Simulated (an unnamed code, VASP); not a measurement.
# AlAs: VASP beside the unnamed code, part 2 of 2

Wanted: the spread between two codes on one cell, functional and k mesh.

VASP 6.6.1 and the unnamed code.

So far: The starting structure; the unnamed code: zone-centre phonons, PBE.

## 3. VASP: zone-centre phonons, PBE

Level of this step: PBE; plane waves and PAW (As, Al) (VASP).

The same cell, functional and mesh now go to VASP, with its own data sets and cutoff.

Lines of VASP's logs that name or quote its potential files are left out.

File INCAR:

```
SYSTEM = AlAs
PREC = Accurate
ENCUT = 450
EDIFF = 1E-08
NELM = 100
ISMEAR = 0
SIGMA = 0.03
LREAL = .FALSE.
ALGO = Normal
GGA = PE
NBANDS = 10
LORBIT = 11
LWAVE = .FALSE.
LCHARG = .FALSE.
KPAR = 8
IBRION = 8
LEPSILON = .TRUE.
LPEAD = .TRUE.
ISIF = 2
```

File POSCAR:

```
AlAs
1.0
    0.0000000000      2.8662831273      2.8662831273
    2.8662831273      0.0000000000      2.8662831273
    2.8662831273      2.8662831273      0.0000000000
As Al
1 1
Direct
    0.7500000000      0.7500000000      0.7500000000
    0.0000000000      0.0000000000      0.0000000000
```

File KPOINTS:

```
Automatic mesh
0
Gamma
10 10 10
0 0 0
```

PAW data sets: As and Al (PBE family, release 64).

The run is started by

```
> mpirun -np 8 vasp_std
```

Numbers of over 12 decimals in the logs are rounded to 6 here.

The log of the run:

```text
[banner, memory and clock lines left out]
running    8 mpi-ranks, on    1 nodes
 distrk:  each k-point on    1 cores,    8 groups
 distr:  one band on    1 cores,    1 groups

 POSCAR found type information on POSCAR AsAl
 POSCAR found :  2 types and       2 ions
|                                                                             |
|           W    W    AA    RRRRR   N    N  II  N    N   GGGG   !!!           |
|           W    W   A  A   R    R  NN   N  II  NN   N  G    G  !!!           |
|           W    W  A    A  R    R  N N  N  II  N N  N  G       !!!           |
|           W WW W  AAAAAA  RRRRR   N  N N  II  N  N N  G  GGG   !            |
|           WW  WW  A    A  R   R   N   NN  II  N   NN  G    G                |
|           W    W  A    A  R    R  N    N  II  N    N   GGGG   !!!           |
|                                                                             |
|     For optimal performance we recommend to set                             |
|       NCORE = 2 up to number-of-cores-per-socket                            |
|     NCORE specifies how many cores store one orbital (NPAR=cpu/NCORE).      |
|     This setting can greatly improve the performance of VASP for DFT.       |
|     The default, NCORE=1 might be grossly inefficient on modern             |
|     multi-core architectures or massively parallel machines. Do your        |
|     Unfortunately you need to use the default for GW and RPA                |
|     calculations (for HF NCORE is supported but not extensively tested      |
|     yet).                                                                   |
|                                                                             |

 LDA part: xc-table for (Slater+PW92), standard interpolation
 POSCAR, INCAR and KPOINTS ok, starting setup
 FFT: planning ... GRIDC
 FFT: planning ... GRID_SOFT
 FFT: planning ... GRID
 WAVECAR not read
 entering main loop
       N       E                     dE             d eps       ncg     rms          rms(c)
DAV:   1     0.123242748373E+02    0.12324E+02   -0.28140E+03   948   0.528E+02
DAV:   2    -0.877334503755E+01   -0.21098E+02   -0.19738E+02  1284   0.836E+01
DAV:   3    -0.959683438832E+01   -0.82349E+00   -0.82268E+00  1144   0.175E+01
DAV:   4    -0.960301740674E+01   -0.61830E-02   -0.61821E-02  1122   0.184E+00
DAV:   5    -0.960312946221E+01   -0.11206E-03   -0.11205E-03  1140   0.238E-01    0.311E+00
DAV:   6    -0.941739973710E+01    0.18573E+00   -0.35937E-01  1006   0.230E+00    0.180E+00
DAV:   7    -0.938751960566E+01    0.29880E-01   -0.16420E-01  1110   0.170E+00    0.670E-01
DAV:   8    -0.938811728340E+01   -0.59768E-03   -0.11287E-02  1002   0.528E-01    0.112E-01
DAV:   9    -0.938823207374E+01   -0.11479E-03   -0.41186E-04  1108   0.124E-01    0.644E-02
DAV:  10    -0.938837799145E+01   -0.14592E-03   -0.21727E-04  1046   0.843E-02    0.886E-03
DAV:  11    -0.938837969116E+01   -0.16997E-05   -0.24580E-05  1150   0.208E-02    0.657E-03
DAV:  12    -0.938837969819E+01   -0.70264E-08   -0.15240E-06  1048   0.717E-03    0.287E-03
DAV:  13    -0.938837982510E+01   -0.12691E-06   -0.69536E-07  1040   0.375E-03    0.143E-03
DAV:  14    -0.938837981374E+01    0.11357E-07   -0.31789E-08  1060   0.966E-04    0.582E-04
DAV:  15    -0.938837982150E+01   -0.77592E-08   -0.41126E-09   538   0.314E-04
   1 F= -.93883798E+01 E0= -.93883798E+01  d E =-.159568E-18
 Linear response reoptimize wavefunctions to high precision
DAV:   1    -0.938837982532E+01   -0.38177E-08   -0.60423E-10   786   0.144E-04
DAV:   2    -0.938837982529E+01    0.22965E-10   -0.55297E-11   526   0.487E-05
 Linear response to external field (no local field effect), progress :
  Direction:   1
       N       E                     dE             d eps       ncg     rms          rms(c)
RMM:   1    -0.138814047552E+01   -0.13881E+01   -0.59743E+00   547   0.356E+00
RMM:   2    -0.142365061609E+01   -0.35510E-01   -0.15220E-02   564   0.641E-01
RMM:   3    -0.142377167754E+01   -0.12106E-03   -0.21566E-04   564   0.803E-02
RMM:   4    -0.142377382582E+01   -0.21483E-05   -0.77231E-06   564   0.150E-02
RMM:   5    -0.142377391809E+01   -0.92272E-07   -0.38698E-07   564   0.335E-03
RMM:   6    -0.142377392000E+01   -0.19128E-08   -0.15112E-08   554   0.760E-04
 change of polarisation eV/A/(eV/A) component  1 :     2.848     1.580     0.317
 dielectric tensor                  component  1 :    11.941     6.070     1.216
 Linear response to external field (no local field effect), progress :
  Direction:   2
       N       E                     dE             d eps       ncg     rms          rms(c)
RMM:   1    -0.146271870176E+01   -0.14627E+01   -0.62917E+00   561   0.364E+00
RMM:   2    -0.149950868850E+01   -0.36790E-01   -0.17715E-02   564   0.673E-01
RMM:   3    -0.149964852869E+01   -0.13984E-03   -0.23487E-04   564   0.838E-02
RMM:   4    -0.149965092772E+01   -0.23990E-05   -0.85515E-06   564   0.153E-02
RMM:   5    -0.149965100794E+01   -0.80219E-07   -0.39801E-07   564   0.337E-03
RMM:   6    -0.149965101065E+01   -0.27141E-08   -0.91298E-09   553   0.762E-04
 change of polarisation eV/A/(eV/A) component  2 :     1.580     2.999    -0.417
 dielectric tensor                  component  2 :     6.070    12.524    -1.602
 Linear response to external field (no local field effect), progress :
  Direction:   3
[...]
RMM:   5    -0.122151653453E+01   -0.24455E-01   -0.15373E-03  5244   0.245E-01    0.270E-02
RMM:   6    -0.122237245710E+01   -0.85592E-03   -0.58425E-05  6437   0.391E-02    0.160E-02
RMM:   7    -0.122369513045E+01   -0.13227E-02   -0.27005E-05  5640   0.302E-02    0.193E-03
RMM:   8    -0.122372472869E+01   -0.29598E-04   -0.12509E-06  6295   0.388E-03    0.630E-04
RMM:   9    -0.122372192226E+01    0.28064E-05   -0.40774E-08  6154   0.190E-03    0.132E-04
RMM:  10    -0.122372507494E+01   -0.31527E-05    0.16218E-07  6293   0.393E-04    0.828E-05
RMM:  11    -0.122372224966E+01    0.28253E-05    0.34929E-07  5883   0.112E-04    0.110E-05
RMM:  12    -0.122372273994E+01   -0.49029E-06    0.57103E-07  4110   0.357E-05    0.550E-06
 change of polarisation eV/A/(eV/A) component  1 :     2.206     0.620     0.358
 dielectric tensor                  component  1 :     9.475     2.381     1.375
 Linear response to external field, progress :
  Direction:   2
       N       E                     dE             d eps       ncg     rms          rms(c)
RMM:   1    -0.114580915432E+01   -0.11458E+01   -0.48471E+00  1957   0.325E+00
RMM:   2    -0.117613806029E+01   -0.30329E-01   -0.13216E-02  2052   0.588E-01    0.149E+00
RMM:   3    -0.113743108917E+01    0.38707E-01   -0.34610E-02  5132   0.854E-01    0.847E-01
RMM:   4    -0.119706163919E+01   -0.59631E-01   -0.38661E-02  7287   0.966E-01    0.168E-01
RMM:   5    -0.122151659366E+01   -0.24455E-01   -0.15382E-03  5243   0.245E-01    0.270E-02
RMM:   6    -0.122237254498E+01   -0.85595E-03   -0.58646E-05  6437   0.391E-02    0.160E-02
RMM:   7    -0.122369511874E+01   -0.13226E-02   -0.27029E-05  5637   0.302E-02    0.193E-03
RMM:   8    -0.122372468872E+01   -0.29570E-04   -0.12715E-06  6300   0.389E-03    0.630E-04
RMM:   9    -0.122372180571E+01    0.28830E-05   -0.81732E-08  6158   0.190E-03    0.132E-04
RMM:  10    -0.122372499617E+01   -0.31905E-05    0.33560E-08  6305   0.394E-04    0.826E-05
RMM:  11    -0.122372229058E+01    0.27056E-05   -0.46523E-08  5881   0.109E-04    0.137E-05
RMM:  12    -0.122372271986E+01   -0.42927E-06   -0.61468E-08  4119   0.362E-05    0.555E-06
 change of polarisation eV/A/(eV/A) component  2 :     0.550     2.206     0.345
 dielectric tensor                  component  2 :     2.114     9.475     1.324
 Linear response to external field, progress :
  Direction:   3
       N       E                     dE             d eps       ncg     rms          rms(c)
RMM:   1    -0.114549081153E+01   -0.11455E+01   -0.48439E+00  1957   0.325E+00
RMM:   2    -0.117613720355E+01   -0.30646E-01   -0.13247E-02  2052   0.589E-01    0.149E+00
RMM:   3    -0.113743042967E+01    0.38707E-01   -0.34621E-02  5132   0.854E-01    0.847E-01
RMM:   4    -0.119705994579E+01   -0.59630E-01   -0.38666E-02  7278   0.966E-01    0.168E-01
RMM:   5    -0.122151711601E+01   -0.24457E-01   -0.15372E-03  5243   0.245E-01    0.270E-02
RMM:   6    -0.122237215445E+01   -0.85504E-03   -0.58370E-05  6431   0.391E-02    0.160E-02
RMM:   7    -0.122369510752E+01   -0.13230E-02   -0.26961E-05  5640   0.302E-02    0.193E-03
RMM:   8    -0.122372468119E+01   -0.29574E-04   -0.12501E-06  6294   0.389E-03    0.630E-04
RMM:   9    -0.122372179765E+01    0.28835E-05   -0.53140E-08  6151   0.190E-03    0.132E-04
RMM:  10    -0.122372498749E+01   -0.31898E-05    0.42216E-08  6300   0.394E-04    0.826E-05
RMM:  11    -0.122372227508E+01    0.27124E-05   -0.13770E-07  5869   0.110E-04    0.135E-05
RMM:  12    -0.122372270589E+01   -0.43080E-06   -0.57004E-08  4128   0.365E-05    0.551E-06
 change of polarisation eV/A/(eV/A) component  3 :     0.451     0.527     2.206
 dielectric tensor                  component  3 :     1.733     2.023     9.475
 Linear response DOF=           2
 Linear response progress:
  Degree of freedom:   1/  2
       N       E                     dE             d eps       ncg     rms          rms(c)
RMM:   1    -0.446011689780E-01   -0.44601E-01    0.88097E-02  7747   0.116E+00
RMM:   2    -0.447936238265E-01   -0.19245E-03   -0.98136E-04  5441   0.192E-01    0.832E-02
RMM:   3    -0.449685621380E-01   -0.17494E-03   -0.89060E-05  5632   0.403E-02    0.484E-02
RMM:   4    -0.453992511219E-01   -0.43069E-03   -0.72647E-05  5522   0.380E-02    0.619E-03
RMM:   5    -0.453969103294E-01    0.23408E-05   -0.58600E-06  5782   0.764E-03    0.222E-03
RMM:   6    -0.453898014392E-01    0.71089E-05   -0.56956E-08  5964   0.109E-03    0.131E-03
RMM:   7    -0.453858611052E-01    0.39403E-05   -0.17597E-08  5667   0.916E-04    0.880E-05
RMM:   8    -0.453858966820E-01   -0.35577E-07    0.72565E-09  5953   0.183E-04    0.669E-05
RMM:   9    -0.453861399923E-01   -0.24331E-06    0.32954E-08  5847   0.784E-05    0.885E-06
RMM:  10    -0.453861594480E-01   -0.19456E-07    0.47020E-08  6257   0.157E-05    0.534E-06
RMM:  11    -0.453861657302E-01   -0.62822E-08    0.52513E-08  5862   0.949E-06    0.108E-06
 first order change of Fermi-energy   0.45982E-03
 force on displaced ion       1 direction 1 :  -8.726  -0.000  -0.000
 Born effective charge ion    1 direction 1 :  -2.152   0.000   0.000
 Linear response progress:
  Degree of freedom:   2/  2
       N       E                     dE             d eps       ncg     rms          rms(c)
RMM:   1    -0.700205233940E-02   -0.70021E-02    0.16976E-03  8185   0.538E-01
RMM:   2    -0.593239447899E-02    0.10697E-02   -0.60434E-04  5324   0.138E-01    0.453E-02
RMM:   3    -0.585012090420E-02    0.82274E-04   -0.23257E-05  5585   0.315E-02    0.286E-02
RMM:   4    -0.578511475012E-02    0.65006E-04   -0.48180E-05  5354   0.310E-02    0.213E-03
RMM:   5    -0.577233455626E-02    0.12780E-04   -0.28590E-06  5752   0.391E-03    0.104E-03
RMM:   6    -0.576660830344E-02    0.57263E-05   -0.70051E-07  5618   0.170E-03    0.363E-04
RMM:   7    -0.576595071580E-02    0.65759E-06   -0.22429E-07  5737   0.525E-04    0.110E-04
RMM:   8    -0.576586118161E-02    0.89534E-07   -0.30465E-08  5803   0.157E-04    0.315E-05
RMM:   9    -0.576583890711E-02    0.22274E-07    0.21287E-08  5878   0.510E-05    0.637E-06
RMM:  10    -0.576582860958E-02    0.10298E-07   -0.14287E-08  5988   0.149E-05    0.163E-06
RMM:  11    -0.576583254218E-02   -0.39326E-08   -0.23171E-08  6278   0.557E-06    0.850E-07
 first order change of Fermi-energy  -0.18867E-03
 force on displaced ion       2 direction 1 :  -8.727  -0.000  -0.000
 Born effective charge ion    2 direction 1 :   2.151   0.000   0.000
 Born effective charges drift removed
 Linear response finished
```

OUTCAR, selected parts (step 3):

```text
ion  position               nearest neighbor table
   1  0.750  0.750  0.750-   2 2.48   2 2.48   2 2.48   2 2.48
   2  0.000  0.000  0.000-   1 2.48   1 2.48   1 2.48   1 2.48

  LATTYP: Found a face centered cubic cell.
 ALAT       =     5.7325662546

 Subroutine GETGRP returns: Found 24 space group operations
 (whereof 24 operations were pure point group operations)

The static configuration has the point symmetry T_d .

 Found     47 irreducible k-points:

   k-points           NKPTS =     47   k-points in BZ     NKDIM =     47   number of bands    NBANDS=     10

   dimension x,y,z NGX =    28 NGY =   28 NGZ =   28
   dimension x,y,z NGXF=    56 NGYF=   56 NGZF=   56

   ENCUT  =  450.0 eV  33.07 Ry    5.75 a.u.   7.01  7.01  7.01*2*pi/ulx,y,z

   NELECT =       8.0000    total number of electrons

 k-points in reciprocal lattice and weights: Automatic mesh
   0.00000000  0.00000000  0.00000000       0.001
   0.10000000  0.00000000  0.00000000       0.008
   0.20000000  0.00000000  0.00000000       0.008
   0.30000000  0.00000000  0.00000000       0.008
   0.40000000  0.00000000  0.00000000       0.008
   0.50000000  0.00000000  0.00000000       0.004
   0.10000000  0.10000000  0.00000000       0.006
   0.20000000  0.10000000  0.00000000       0.024
   0.30000000  0.10000000  0.00000000       0.024
[...]
-0.30000000  0.40000000  0.20000000       0.024
  -0.30000000  0.50000000  0.20000000       0.012

 average (electrostatic) potential at core
       1 -49.9036       2 -76.5561

  Total        0.0021182      0.0021182      0.0021182      0.0000000      0.0000000      0.0000000
  in kB        0.0720595      0.0720595      0.0720595      0.0000000      0.0000000      0.0000000
  external PRESSURE =       0.0720595 kB  Pullay stress =       0.0000000 kB

  energy-cutoff  :      450.00
  volume of cell :       47.10
      direct lattice vectors                 reciprocal lattice vectors
     0.000000000  2.866283127  2.866283127    -0.174441944  0.174441944  0.174441944
     2.866283127  0.000000000  2.866283127     0.174441944 -0.174441944  0.174441944
     2.866283127  2.866283127  0.000000000     0.174441944  0.174441944 -0.174441944

 POSITION                                       TOTAL-FORCE (eV/Angst)
 -----------------------------------------------------------------------------------
      4.29942      4.29942      4.29942        -0.000000     -0.000000      0.000000
      0.00000      0.00000      0.00000         0.000000      0.000000     -0.000000
 -----------------------------------------------------------------------------------
    total drift:                                0.000000      0.000000      0.000000

 MACROSCOPIC STATIC DIELECTRIC TENSOR (including local field effects in DFT)
 ------------------------------------------------------
           9.475294     0.000000     0.000000
           0.000000     9.475294     0.000000
           0.000000     0.000000     9.475294
 ------------------------------------------------------

 PIEZOELECTRIC TENSOR (including local field effects)  for field in x, y, z        (C/m^2)
          XX          YY          ZZ          XY          YZ          ZX
  --------------------------------------------------------------------------------
  x     0.00000     0.00000     0.00000    -0.00000     0.67507     0.00000
  y    -0.00000     0.00000    -0.00000     0.00000     0.00000     0.67507
  z     0.00000     0.00000     0.00000     0.67507     0.00000    -0.00000

 BORN EFFECTIVE CHARGES (including local field effects) (in |e|, cummulative output)
 ---------------------------------------------------------------------------------
 ion    1
    1    -2.15354     0.00000     0.00000
    2     0.00000    -2.15354    -0.00000
    3    -0.00000    -0.00000    -2.15354
 ion    2
    1     2.15354    -0.00000    -0.00000
    2    -0.00000     2.15354     0.00000
    3     0.00000     0.00000     2.15354

 Eigenvectors and eigenvalues of the dynamical matrix
 ----------------------------------------------------

   1 f  =   10.368913 THz    65.149800 2PiTHz  345.869700 cm-1    42.882358 meV
             X         Y         Z           dx          dy          dz
      4.299425  4.299425  4.299425    -0.514537    0.000000    0.000000
      0.000000  0.000000  0.000000     0.857468    0.000000    0.000000

   2 f  =   10.368913 THz    65.149800 2PiTHz  345.869700 cm-1    42.882358 meV
             X         Y         Z           dx          dy          dz
      4.299425  4.299425  4.299425     0.000000    0.514537    0.000000
      0.000000  0.000000  0.000000     0.000000   -0.857468    0.000000

   3 f  =   10.368913 THz    65.149800 2PiTHz  345.869700 cm-1    42.882358 meV
             X         Y         Z           dx          dy          dz
      4.299425  4.299425  4.299425     0.000000    0.000000   -0.514537
      0.000000  0.000000  0.000000     0.000000    0.000000    0.857468

   4 f/i=    0.000276 THz     0.001731 2PiTHz    0.009192 cm-1     0.001140 meV
             X         Y         Z           dx          dy          dz
      4.299425  4.299425  4.299425     0.000000   -0.857468    0.000000
      0.000000  0.000000  0.000000     0.000000   -0.514537    0.000000

   5 f/i=    0.000276 THz     0.001731 2PiTHz    0.009192 cm-1     0.001140 meV
             X         Y         Z           dx          dy          dz
      4.299425  4.299425  4.299425     0.000000    0.000000    0.857468
      0.000000  0.000000  0.000000     0.000000    0.000000    0.514537

   6 f/i=    0.000276 THz     0.001731 2PiTHz    0.009192 cm-1     0.001140 meV
             X         Y         Z           dx          dy          dz
      4.299425  4.299425  4.299425    -0.857468    0.000000    0.000000
      0.000000  0.000000  0.000000    -0.514537    0.000000    0.000000

 MACROSCOPIC STATIC DIELECTRIC TENSOR IONIC CONTRIBUTION
 ------------------------------------------------------
           2.041980    -0.000000    -0.000000
          -0.000000     2.041980     0.000000
          -0.000000     0.000000     2.041980
 ------------------------------------------------------

 ELASTIC MODULI CONTR FROM IONIC RELAXATION (kBar)
 Direction    XX          YY          ZZ          XY          YZ          ZX
 --------------------------------------------------------------------------------
 XX          -0.0000      0.0000      0.0000     -0.0000      0.0000     -0.0000
 YY           0.0000     -0.0000     -0.0000     -0.0000     -0.0000     -0.0000
 ZZ           0.0000     -0.0000     -0.0000      0.0000     -0.0000     -0.0000
 XY          -0.0000     -0.0000      0.0000   -184.3897      0.0000      0.0000
 YZ           0.0000     -0.0000     -0.0000      0.0000   -184.3897      0.0000
 ZX          -0.0000     -0.0000     -0.0000      0.0000      0.0000   -184.3897
 --------------------------------------------------------------------------------

 PIEZOELECTRIC TENSOR IONIC CONTR  for field in x, y, z        (C/m^2)
          XX          YY          ZZ          XY          YZ          ZX
  --------------------------------------------------------------------------------
  x     0.00000    -0.00000    -0.00000     0.00000    -0.57739     0.00000
  y    -0.00000    -0.00000    -0.00000    -0.00000     0.00000    -0.57739
  z    -0.00000    -0.00000     0.00000    -0.57739    -0.00000    -0.00000
```

## 4. Side by side

Known differences besides the PAW data sets themselves: the data sets hold 18 valence electrons in the unnamed code (default PAW (the set named soft_2) files) and 8 in VASP; the cutoff is 420 eV in the unnamed code and 450 eV in VASP; VASP leaves aspherical gradient terms in its spheres out (LASPH is not set), the unnamed code keeps them. Total energies have different zeros and are not compared.

Both answers:

| quantity | unnamed code | VASP | difference |
| --- | --- | --- | --- |
| ε∞ xx | 9.52 | 9.48 | +0.42 % |
| ε∞ yy | 9.52 | 9.48 | +0.42 % |
| ε∞ zz | 9.52 | 9.48 | +0.42 % |
| Born charge of As1 (mean of the diagonal) (e) | -2.16 | -2.15 | -0.01 |
| Born charge of Al2 (mean of the diagonal) (e) | 2.16 | 2.15 | +0.01 |
| mode 4 to 6 (cm⁻¹) | 344.6 | 345.9 | -0.37 % |

## 5. Summary of results

| Property | Result |
| --- | --- |
| difference in mode 4 to 6 (zone-centre phonons, PBE) | -0.37 % |

In words: The difference in mode 4 to 6 is -0.37 % (zone-centre phonons, PBE), within the 3 % picked in this series as the mark of a large difference. 1 further run on this material is not shown. How closely two codes agree says nothing of how well the functional describes the real material.

[Lines on the potential files, build, host, timing and source positions are cut from VASP's logs without a mark.]

[Logs are printed without paths, hosts, clocks, repeated set-up lines and the standing remarks that a program may print on its own settings, such as how far it seeks lower states.]

[Hosts, paths, dates, database ids (printed as entryN), source tags and the programs' standing remarks are cut or masked in the printed files.]
